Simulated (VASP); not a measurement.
# TaGa3 (I4/mmm) in VASP: single point with r2SCAN

Aim: the single point of TaGa3 with r2SCAN.

Everything below comes from runs of VASP 6.6.1. Logs are shortened: lines on timing, memory, paths and dates and some standing lists are left out, and cuts for length are marked.

## Step 1: Starting point

The structure is tetragonal, space group I4/mmm (No. 139). Conventional cell: a = 3.796 Å, b = 3.796 Å, c = 8.704 Å, α = 90.00°, β = 90.00°, γ = 90.00°. Ta (site symmetry 4/mmm) is surrounded by 12 Ga at 2.68 to 2.89 Å. Ga (site symmetry -4m2) is surrounded by 8 Ga at 2.68 to 2.89 Å and 4 Ta at 2.89 Å. Ga (site symmetry 4/mmm) is surrounded by 4 Ta at 2.68 Å and 8 Ga at 2.89 Å.

## Step 2: Single point, r2SCAN

POSCAR reads:

```
TaGa3
1.0
   -1.8980000000      1.8980000000      4.3520000000
    1.8980000000     -1.8980000000      4.3520000000
    1.8980000000      1.8980000000     -4.3520000000
Ta Ga
1 3
Direct
    0.0000000000      0.0000000000      0.0000000000
    0.7500000000      0.2500000000      0.5000000000
    0.2500000000      0.7500000000      0.5000000000
    0.5000000000      0.5000000000      0.0000000000
```

INCAR.step1 reads:

```
SYSTEM = TaGa3
  PREC = Accurate
  ENCUT = 520
  ISMEAR = 0
  SIGMA = 0.1
  LREAL = .False.
  LASPH = .True.
  NELM = 100
  NBANDS = 33
  GGA = PE
  ALGO = Normal
  EDIFF = 1E-4
  LWAVE = .True.
  LCHARG = .False.
```

INCAR.step2 reads:

```
SYSTEM = TaGa3
  PREC = Accurate
  ENCUT = 520
  EDIFF = 1E-6
  ISMEAR = 0
  SIGMA = 0.1
  LREAL = .False.
  LASPH = .True.
  NELM = 100
  ALGO = Normal
  ISIF = 2
  LWAVE = .False.
  LCHARG = .True.
  METAGGA = R2SCAN
  LMIXTAU = .True.
  LELF = .True.
  LVHAR = .True.
  NBANDS = 33
  ISTART = 1
```

KPOINTS reads:

```
regular mesh
0
Gamma
  6 6 6
  0 0 0
```

Potentials or basis: VASP PAW PBE potentials, release 64 (Ta_pv, Ga_d).

Command:

```console
$ cat potpaw_PBE.64/Ta_pv/POTCAR potpaw_PBE.64/Ga_d/POTCAR > POTCAR
$ cp INCAR.step1 INCAR
$ mpirun -np 1 vasp_std > vasp.out
$ cp INCAR.step2 INCAR
$ mpirun -np 1 vasp_std > vasp.out
```

OUTCAR:

```text
SYSTEM = TaGa3
   PREC = Accurate
   ENCUT = 520
   EDIFF = 1E-6
   ISMEAR = 0
   LREAL = .False.
   LASPH = .True.
   NELM = 100
   ISIF = 2
   METAGGA = R2SCAN
   ISTART = 1

 ion  position               nearest neighbor table
   1  0.000  0.000  0.000-   4 2.68   4 2.68   4 2.68   4 2.68   3 2.89   2 2.89   3 2.89   2 2.89
                             2 2.89   2 2.89   3 2.89   3 2.89
   2  0.750  0.250  0.500-   3 2.68   3 2.68   3 2.68   3 2.68   4 2.89   1 2.89   4 2.89   1 2.89
                             4 2.89   4 2.89   1 2.89   1 2.89
   3  0.250  0.750  0.500-   2 2.68   2 2.68   2 2.68   2 2.68   4 2.89   1 2.89   4 2.89   1 2.89
                             1 2.89   1 2.89   4 2.89   4 2.89
   4  0.500  0.500  0.000-   1 2.68   1 2.68   1 2.68   1 2.68   3 2.89   2 2.89   3 2.89   2 2.89
                             3 2.89   3 2.89   2 2.89   2 2.89

  LATTYP: Found a body centered tetragonal cell.
 ALAT       =     3.7960000000
 C/A-ratio  =     2.2929399368

  Lattice vectors:

 A1 = (  -1.8980000000,   1.8980000000,   4.3520000000)
 A2 = (   1.8980000000,  -1.8980000000,   4.3520000000)
 A3 = (   1.8980000000,   1.8980000000,  -4.3520000000)

Analysis of symmetry for initial positions (statically):
=====================================================================
 Subroutine PRICEL returns:
 Original cell was already a primitive cell.

 Routine SETGRP: Setting up the symmetry group for a
 body centered tetragonal supercell.

 Subroutine GETGRP returns: Found 16 space group operations
 (whereof 16 operations were pure point group operations)
 out of a pool of 16 trial point group operations.

The static configuration has the point symmetry D_4h.

Analysis of symmetry for dynamics (positions and initial velocities):
=====================================================================
 Subroutine PRICEL returns:
 Original cell was already a primitive cell.

 Routine SETGRP: Setting up the symmetry group for a
 body centered tetragonal supercell.

 Subroutine GETGRP returns: Found 16 space group operations
 (whereof 16 operations were pure point group operations)
 out of a pool of 16 trial point group operations.

The dynamic configuration has the point symmetry D_4h.

 Subroutine INISYM returns: Found 16 space group operations
 (whereof 16 operations are pure point group operations),
 and found     1 'primitive' translations

----------------------------------------------------------------------------------------

                                     Primitive cell

  volume of cell :      62.7106

  direct lattice vectors                    reciprocal lattice vectors
    -1.898000000  1.898000000  4.352000000     0.000000000  0.263435195  0.114889706
     1.898000000 -1.898000000  4.352000000     0.263435195  0.000000000  0.114889706
     1.898000000  1.898000000 -4.352000000     0.263435195  0.263435195  0.000000000

  length of vectors
     5.113190002  5.113190002  5.113190002     0.287398237  0.287398237  0.372553625

  position of ions in fractional coordinates (direct lattice)
     0.000000000  0.000000000  0.000000000
     0.750000000  0.250000000  0.500000000
     0.250000000  0.750000000  0.500000000
     0.500000000  0.500000000  0.000000000

  ion indices of the primitive-cell ions
   primitive index   ion index
                 1           1
                 2           2
                 3           3
                 4           4

----------------------------------------------------------------------------------------

 KPOINTS: regular mesh

Automatic generation of k-mesh.
 Grid dimensions read from file:
 generate k-points for:    6    6    6

 Generating k-lattice:

  Cartesian coordinates                     Fractional coordinates (reciprocal lattice)
     0.000000000  0.043905866  0.019148284     0.166666667 -0.000000000  0.000000000
     0.043905866  0.000000000  0.019148284    -0.000000000  0.166666667  0.000000000
     0.043905866  0.043905866  0.000000000     0.000000000  0.000000000  0.166666667

  Length of vectors
     0.047899706  0.047899706  0.062092271

  Shift w.r.t. Gamma in fractional coordinates (k-lattice)
     0.000000000  0.000000000  0.000000000

 Subroutine IBZKPT returns following result:
 ===========================================

 Found     30 irreducible k-points:

 Following reciprocal coordinates:
            Coordinates               Weight
  0.000000  0.000000  0.000000      1.000000
  0.166667  0.000000 -0.000000      8.000000
  0.333333  0.000000  0.000000      8.000000
  0.500000  0.000000  0.000000      4.000000
  0.166667  0.166667  0.000000      8.000000
  0.333333  0.166667  0.000000     16.000000
[... 16 lines left out ...]
 -0.333333 -0.333333  0.166667      8.000000
 -0.166667 -0.333333  0.166667      8.000000
 [... further k-points ...]
   k-points           NKPTS =     30   k-points in BZ     NKDIM =     30   number of bands    NBANDS=     33
   number of dos      NEDOS =    301   number of ions     NIONS =      4
   total plane-waves  NPLWV =  64000
   dimension x,y,z NGX =    40 NGY =   40 NGZ =   40
   dimension x,y,z NGXF=    80 NGYF=   80 NGZF=   80
   ions per type =               1   3
   NGX,Y,Z   is equivalent  to a cutoff of  13.01, 13.01, 13.01 a.u.
   NGXF,Y,Z  is equivalent  to a cutoff of  26.01, 26.01, 26.01 a.u.
 SYSTEM =  TaGa3
   PREC   = accura    normal or accurate (medium, high low for compatibility)
   ISTART =      1    job   : 0-new  1-cont  2-samecut
   ICHARG =      0    charge: 1-file 2-atom 10-const
   ISPIN  =      1    spin polarized calculation?
   LNONCOLLINEAR =      F non collinear calculations
   LSORBIT =      F    spin-orbit coupling
   LASPH  =      T    aspherical Exc in radial PAW
   ENCUT  =  520.0 eV  38.22 Ry    6.18 a.u.   9.51  9.51  9.51*2*pi/ulx,y,z
   NELM   =    100;   NELMIN=  2; NELMDL=  0     # of ELM steps
   EDIFF  = 0.1E-05   stopping-criterion for ELM
   LREAL  =      F    real-space projection
   EDIFFG = 0.1E-04   stopping-criterion for IOM
   NSW    =      0    number of steps for IOM
   IBRION =     -1    ionic relax: 0-MD 1-quasi-New 2-CG
   NFREE  =      0    steps in history (QN), initial steepest desc. (CG)
   ISIF   =      2    stress and relaxation
   ISYM   =      2    0-nonsym 1-usesym 2-fastsym
   POTIM  = 0.5000    time-step for ionic-motion
   TEBEG  =    0.0;   TEEND  =   0.0 temperature during run
   PSTRESS=    0.0 pullay stress
   NELECT =      50.0000    total number of electrons
   NUPDOWN=      -1.0000    fix difference up-down
   EMIN   =  10.00;   EMAX   =-10.00  energy-range for DOS
   EFERMI =   0.00;   METHOD = LEGACY
   ISMEAR =     0;   SIGMA  =   0.10  broadening in eV -4-tet -1-fermi 0-gaus
   EFERMI_NEDOS =   21; number of points for ismear=-14 and -15
   IALGO  =     38    algorithm
   IMIX   =      4    mixing-type and parameters
     AMIX     =   0.40;   BMIX     =  1.00
     AMIX_MAG =   1.60;   BMIX_MAG =  1.00
  volume/ion in A,a.u.               =      15.68       105.80
  Fermi-wavevector in a.u.,A,eV,Ry     =   1.518044  2.868687 31.354055  2.304458
  Thomas-Fermi vector in A             =   2.627218
   LORBIT       =      0    0 simple, 1 ext, 2 COOP (PROOUT), +10 PAW based schemes
   METAGGA = R2SCAN    functional components
   LHFCALC =     F    Hartree Fock is set to
   AEXX    =    0.0000 exact exchange contribution
   IVDW    =     0    specifies the selected vdW correction
   LEPSILON=     F    determine dielectric tensor
   LRPA    =     F    only Hartree local field effects (RPA)
 non-spin polarized calculation
 Gauss-broadening in eV      SIGMA  =   0.10
  energy-cutoff  :      520.00
  volume of cell :       62.71
 maximum number of plane-waves:      1702
 NGX is ok and might be reduce to    40
   NGX = 19   NGY = 19   NGZ = 19

 number of electron      49.9999987 magnetization

 Free energy of the ion-electron system (eV)
  ---------------------------------------------------
  ext. energy  EPLUGINS =         0.00000000
  ---------------------------------------------------
  free energy    TOTEN  =       -83.71541303 eV

  energy without entropy =      -83.71024144  energy(sigma->0) =      -83.71282723

 E-fermi :   7.6975     XC(G=0): -13.6436

 val. band max:        7.6413610044   @ k =   0.5000   0.5000   0.3333
 cond. band min:       7.7274831061   @ k =  -0.3333   0.3333   0.0000
 fundamental gap:      0.0861221018
 Fermi energy:         7.6974610214

 k-point     1 :       0.0000    0.0000    0.0000
  band No.  band energies     occupation
      1     -28.5108      2.00000
      2     -28.5108      2.00000
      3     -28.3271      2.00000
      4      -8.5565      2.00000
      5      -8.4721      2.00000
      6      -8.4062      2.00000
[... 25 lines left out ...]
     32      12.2059      0.00000
     33      13.2525      0.00000

 k-point     2 :       0.1667    0.0000   -0.0000
  band No.  band energies     occupation
      1     -28.5260      2.00000
      2     -28.5100      2.00000
      3     -28.3264      2.00000
      4      -8.5130      2.00000
      5      -8.4559      2.00000
      6      -8.3845      2.00000
[... 25 lines left out ...]
     32      13.4371      0.00000
     33      14.9862      0.00000

 k-point     3 :       0.3333    0.0000    0.0000
  band No.  band energies     occupation
      1     -28.5564      2.00000
      2     -28.5087      2.00000
      3     -28.3249      2.00000
      4      -8.4384      2.00000
      5      -8.4128      2.00000
      6      -8.3882      2.00000
[... 25 lines left out ...]
     32      13.9307      0.00000
     33      14.4912      0.00000

 k-point     4 :       0.5000    0.0000    0.0000
  band No.  band energies     occupation
      1     -28.5715      2.00000
      2     -28.5080      2.00000
      3     -28.3241      2.00000
      4      -8.4274      2.00000
      5      -8.4176      2.00000
      6      -8.3532      2.00000
[... 673 lines left out ...]
     32      13.4856      0.00000
     33      15.7192      0.00000

 k-point    23 :      -0.3333   -0.3333    0.1667
  band No.  band energies     occupation
      1     -28.5262      2.00000
      2     -28.5238      2.00000
      3     -28.3282      2.00000
      4      -8.4872      2.00000
      5      -8.4771      2.00000
      6      -8.4449      2.00000
[... 25 lines left out ...]
     32      13.5864      0.00000
     33      14.7716      0.00000

 k-point    24 :      -0.1667   -0.3333    0.1667
  band No.  band energies     occupation
      1     -28.5261      2.00000
      2     -28.5101      2.00000
      3     -28.3286      2.00000
      4      -8.5027      2.00000
      5      -8.4832      2.00000
      6      -8.4369      2.00000
[... 25 lines left out ...]
     32      13.6302      0.00000
     33      15.3402      0.00000

 [... further k-points ...]

------------------------ aborting loop because EDIFF is reached ----------------------------------------

  FORCE on cell =-STRESS in cart. coord.  units (eV):
  Direction    XX          YY          ZZ          XY          YZ          ZX
  --------------------------------------------------------------------------------------
  -------------------------------------------------------------------------------------
  Total       -0.1967602     -0.1967602     -0.4948604      0.0000000      0.0000000      0.0000000
  in kB       -5.0269738     -5.0269738    -12.6430535      0.0000000      0.0000000      0.0000000
  external PRESSURE =      -7.5656670 kB  Pullay stress =       0.0000000 kB

 VOLUME and BASIS-vectors are now :
 -----------------------------------------------------------------------------
  energy-cutoff  :      520.00
  volume of cell :       62.71
      direct lattice vectors                 reciprocal lattice vectors
    -1.898000000  1.898000000  4.352000000     0.000000000  0.263435195  0.114889706
     1.898000000 -1.898000000  4.352000000     0.263435195  0.000000000  0.114889706
     1.898000000  1.898000000 -4.352000000     0.263435195  0.263435195  0.000000000

 POSITION                                       TOTAL-FORCE (eV/Angst)
 -----------------------------------------------------------------------------------
      0.00000      0.00000      0.00000         0.000000      0.000000      0.000000
     -0.00000      1.89800      2.17600        -0.000000      0.000000     -0.000000
      1.89800     -0.00000      2.17600        -0.000000     -0.000000      0.000000
      0.00000      0.00000      4.35200         0.000000      0.000000      0.000000
 -----------------------------------------------------------------------------------
    total drift:                               -0.000000     -0.000000      0.000000

  FREE ENERGIE OF THE ION-ELECTRON SYSTEM (eV)
  ---------------------------------------------------
  free  energy   TOTEN  =       -83.7154130334 eV

  energy  without entropy=      -83.7102414355  energy(sigma->0) =      -83.71282723
```

Run time: 6.5 min. Hardware: 1 thread of Intel Xeon Platinum 8559C (Emerald Rapids), shared host; peak memory 0.28 GiB.

Results:

- Free energy: -83.7154 eV
- Pressure: -0.8 GPa
- Band gap on the k mesh: none (metal or under the smearing width)

Levels at points of the mesh, in eV from the Fermi level:
| k point | band 22 | band 23 | band 24 | band 25 | band 26 | band 27 | band 28 | band 29 |
| --- | --- | --- | --- | --- | --- | --- | --- | --- |
| (0.00, 0.00, 0.00) | -2.93 | -2.71 | -2.71 | -0.27 | 0.48 | 1.28 | 1.28 | 3.46 |
| (0.50, 0.00, 0.00) | -4.96 | -2.90 | -1.68 | -0.50 | 1.46 | 2.08 | 2.35 | 3.15 |
| (0.50, 0.50, 0.00) | -5.06 | -4.10 | -4.01 | -2.67 | 1.73 | 1.86 | 2.03 | 2.89 |
| (0.50, 0.50, 0.50) | -2.12 | -2.12 | -1.41 | 0.14 | 0.14 | 0.52 | 3.59 | 4.20 |

Caveat: the k mesh is coarse (spacing up to 0.39 Å⁻¹), so the values aren't converged; the PAW data sets were made with another functional, which shifts forces and pressure a little. The run has no spin-orbit coupling, so splittings on Ta are missing.
